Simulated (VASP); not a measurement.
# TaAl3 (I4/mmm) in VASP: notebook, part 2 of 2

VASP 6.6.1.

**3. Single point, PBEsol (15.58 Å³/atom)**

Input file INCAR:

```
ALGO = Fast
EDIFF = 1E-6
ENCUT = 520
GGA = PS
ISIF = 2
ISMEAR = 0
LASPH = T
LCHARG = F
LREAL = F
LWAVE = F
NBANDS = 18
NELM = 80
PREC = Accurate
SIGMA = 0.15
```

Input file KPOINTS:

```
k-points
0
Gamma
  16 16 16
```

Input file POSCAR:

```
TaAl3
1.0
   -1.8639359331      1.8639359331      4.4855618231
    1.8639359331     -1.8639359331      4.4855618231
    1.8639359331      1.8639359331     -4.4855618231
Ta Al
1 3
Direct
    0.5000000000      0.5000000000      0.0000000000
    0.0000000000      0.0000000000      0.0000000000
    0.7500000000      0.2500000000      0.5000000000
    0.2500000000      0.7500000000      0.5000000000
```

Potentials or basis: VASP PAW PBE potentials, release 64 (Ta_pv, Al).

Run with:

```console
> cat potpaw_PBE.64/Ta_pv/POTCAR potpaw_PBE.64/Al/POTCAR > POTCAR
> mpirun -np 1 vasp_std > vasp.out
```

OUTCAR:

```text
EDIFF = 1E-6
   ENCUT = 520
   GGA = PS
   ISIF = 2
   ISMEAR = 0
   LASPH = T
   LREAL = F
   NELM = 80
   PREC = Accurate

 ion  position               nearest neighbor table
   1  0.500  0.500  0.000-   2 2.64   2 2.64   2 2.64   2 2.64   4 2.92   3 2.92   4 2.92   3 2.92
                             4 2.92   4 2.92   3 2.92   3 2.92
   2  0.000  0.000  0.000-   1 2.64   1 2.64   1 2.64   1 2.64   4 2.92   3 2.92   4 2.92   4 2.92
[... 711 lines left out ...]
  Direction    XX          YY          ZZ          XY          YZ          ZX
  --------------------------------------------------------------------------------------
  -------------------------------------------------------------------------------------
  Total        3.0711219      3.0711219     -4.7356715      0.0000000      0.0000000      0.0000000
  in kB       78.9348579     78.9348579   -121.7175924      0.0000000      0.0000000      0.0000000
  external PRESSURE =      12.0507078 kB  Pullay stress =       0.0000000 kB

 VOLUME and BASIS-vectors are now :
 -----------------------------------------------------------------------------
  energy-cutoff  :      520.00
  volume of cell :       62.34
      direct lattice vectors                 reciprocal lattice vectors
    -1.863935933  1.863935933  4.485561823     0.000000000  0.268249563  0.111468757
     1.863935933 -1.863935933  4.485561823     0.268249563  0.000000000  0.111468757
     1.863935933  1.863935933 -4.485561823     0.268249563  0.268249563  0.000000000

 POSITION                                       TOTAL-FORCE (eV/Angst)
 -----------------------------------------------------------------------------------
      0.00000      0.00000      4.48556         0.000000      0.000000     -0.000000
      0.00000      0.00000      0.00000         0.000000      0.000000     -0.000000
      0.00000      1.86394      2.24278        -0.000000     -0.000000      0.000000
      1.86394      0.00000      2.24278         0.000000     -0.000000      0.000000
 -----------------------------------------------------------------------------------
    total drift:                               -0.000000     -0.000000      0.000000

  FREE ENERGIE OF THE ION-ELECTRON SYSTEM (eV)
  ---------------------------------------------------
  free  energy   TOTEN  =       -25.8940174566 eV

  energy  without entropy=      -25.8852481892  energy(sigma->0) =      -25.88963282
```

OSZICAR:

```text
N       E                     dE             d eps       ncg     rms          rms(c)
DAV:   1     0.815814582176E+02    0.81581E+02   -0.93852E+03 12628   0.963E+02
DAV:   2    -0.239932732156E+02   -0.10557E+03   -0.10300E+03 15610   0.231E+02
DAV:   3    -0.265969009642E+02   -0.26036E+01   -0.25609E+01 16064   0.320E+01
DAV:   4    -0.266241767457E+02   -0.27276E-01   -0.27215E-01 15366   0.351E+00
DAV:   5    -0.266246319852E+02   -0.45524E-03   -0.45522E-03 15450   0.479E-01    0.149E+01
RMM:   6    -0.260068308416E+02    0.61780E+00   -0.13507E+00 13811   0.605E+00    0.656E+00
RMM:   7    -0.259117279155E+02    0.95103E-01   -0.18572E-01 15294   0.246E+00    0.266E+00
RMM:   8    -0.258943636109E+02    0.17364E-01   -0.43644E-02 15886   0.118E+00    0.233E-01
RMM:   9    -0.258942191747E+02    0.14444E-03   -0.67890E-03 15981   0.450E-01    0.168E-01
RMM:  10    -0.258940057446E+02    0.21343E-03   -0.92575E-04 15613   0.190E-01    0.104E-01
RMM:  11    -0.258940251213E+02   -0.19377E-04   -0.24074E-04 16343   0.100E-01    0.382E-02
RMM:  12    -0.258940160397E+02    0.90816E-05   -0.61457E-05 15121   0.475E-02    0.234E-02
RMM:  13    -0.258940171202E+02   -0.10806E-05   -0.16386E-05 15507   0.256E-02    0.193E-02
RMM:  14    -0.258940174566E+02   -0.33633E-06   -0.33181E-06 12318   0.120E-02
   1 F= -.25894017E+02 E0= -.25889633E+02  d E =-.876927E-02
```

It took 6.7 min on 1 thread of Intel Xeon Platinum 8488C (Sapphire Rapids), shared host; peak memory 0.52 GiB.

What came out:

```
Free energy            : -25.8940 eV
Pressure               : 1.2 GPa
Band gap on the k mesh : zero (bands 10 and 11 overlap by 0.76 eV)
```

Caveat: the stress differs along the axes, from -12 to 8 GPa; the PAW data sets were made with another functional, which shifts forces and pressure a little; spin-orbit coupling is left out, which moves the levels of the heavy elements.

**4. Single point, PBEsol (16.41 Å³/atom)**

This run uses another cell than the first one, of 16.41 Å³/atom.

Input file INCAR:

```
PREC = Accurate ; ENCUT = 520
EDIFF = 1E-6 ; ISMEAR = 0
SIGMA = 0.15 ; LREAL = False
LASPH = True ; NELM = 60
ALGO = Fast ; ISIF = 2
LWAVE = False ; LCHARG = True
GGA = PS ; LELF = True
LVHAR = True ; NBANDS = 18
```

Input file KPOINTS:

```
Automatic mesh
0
Gamma
  16 16 16
```

Input file POSCAR:

```
TaAl3
1.0
   -1.9742852025      1.9742852025      4.2113477655
    1.9742852025     -1.9742852025      4.2113477655
    1.9742852025      1.9742852025     -4.2113477655
Ta Al
1 3
Direct
    0.5000000000      0.5000000000      0.0000000000
    0.0000000000      0.0000000000      0.0000000000
    0.7500000000      0.2500000000      0.5000000000
    0.2500000000      0.7500000000      0.5000000000
```

Run with:

```console
> cat potpaw_PBE.64/Ta_pv/POTCAR potpaw_PBE.64/Al/POTCAR > POTCAR
> mpirun -np 1 vasp_std > vasp.out
```

It took 6.8 min on 1 thread of Intel Xeon Platinum 8488C (Sapphire Rapids), shared host; peak memory 0.54 GiB.

The run converged. Its results:

- Free energy: -25.9872 eV
- Pressure: -6.3 GPa
- Band gap on the k mesh: zero (bands 10 and 11 overlap by 0.43 eV)

Stress tensor (GPa, compression positive):
```
-9.01  0.00  0.00
 0.00 -9.01  0.00
 0.00  0.00 -0.88
```

Levels at points of the mesh, in eV from the Fermi level:
| k point | band 8 | band 9 | band 10 | band 11 | band 12 | band 13 |
| --- | --- | --- | --- | --- | --- | --- |
| (0.00, 0.00, 0.00) | -2.27 | -2.27 | 0.08 | 1.06 | 1.06 | 1.35 |
| (0.50, 0.00, 0.00) | -2.27 | -1.12 | -0.37 | 1.33 | 1.42 | 2.21 |
| (0.50, 0.50, 0.00) | -3.27 | -3.09 | -1.91 | 0.90 | 1.78 | 2.67 |
| (0.50, 0.50, 0.50) | -1.54 | -1.23 | -0.02 | -0.02 | 0.32 | 2.98 |

Caveat: the stress differs along the axes, from -9 to -1 GPa; the PAW data sets were made with another functional, which shifts forces and pressure a little; spin-orbit coupling is left out, which moves the levels of the heavy elements.

**5. Overview**

| cell | further INCAR settings | gap on the mesh (eV) | pressure (GPa) |
| --- | --- | --- | --- |
| a = 4.896 Å, angles 132.6, 132.6, 69.2°, 4 atoms | ALGO = Fast; EDIFF = 1e-07; NBANDS = 18 | none | 0.6 |
| a = 5.203 Å, angles 138.0, 138.0, 60.9°, 4 atoms | ALGO = Fast; EDIFF = 1e-06; NBANDS = 18 | none | 1.2 |
| a = 5.053 Å, angles 134.0, 134.0, 67.1°, 4 atoms | ALGO = Fast; EDIFF = 1e-06; NBANDS = 18 | none | -6.3 |

Alike in all rows: task single point; level PBEsol; potentials or basis VASP PAW PBE potentials, release 64 (Ta_pv, Al); no spin polarisation; k mesh 16 × 16 × 16; cutoff (eV) 520; smearing gaussian 0.15 eV.

Caveats: the PAW data sets were made with another functional, which shifts forces and pressure a little; spin-orbit coupling is left out, which moves the levels of the heavy elements; the stress differs along the axes, from -5 to 12 GPa (at least some runs); the stress differs along the axes, from -12 to 8 GPa (at least some runs); the stress differs along the axes, from -9 to -1 GPa (at least some runs).

Total energies depend on the potentials used, so only differences within one code and one set of settings carry meaning.
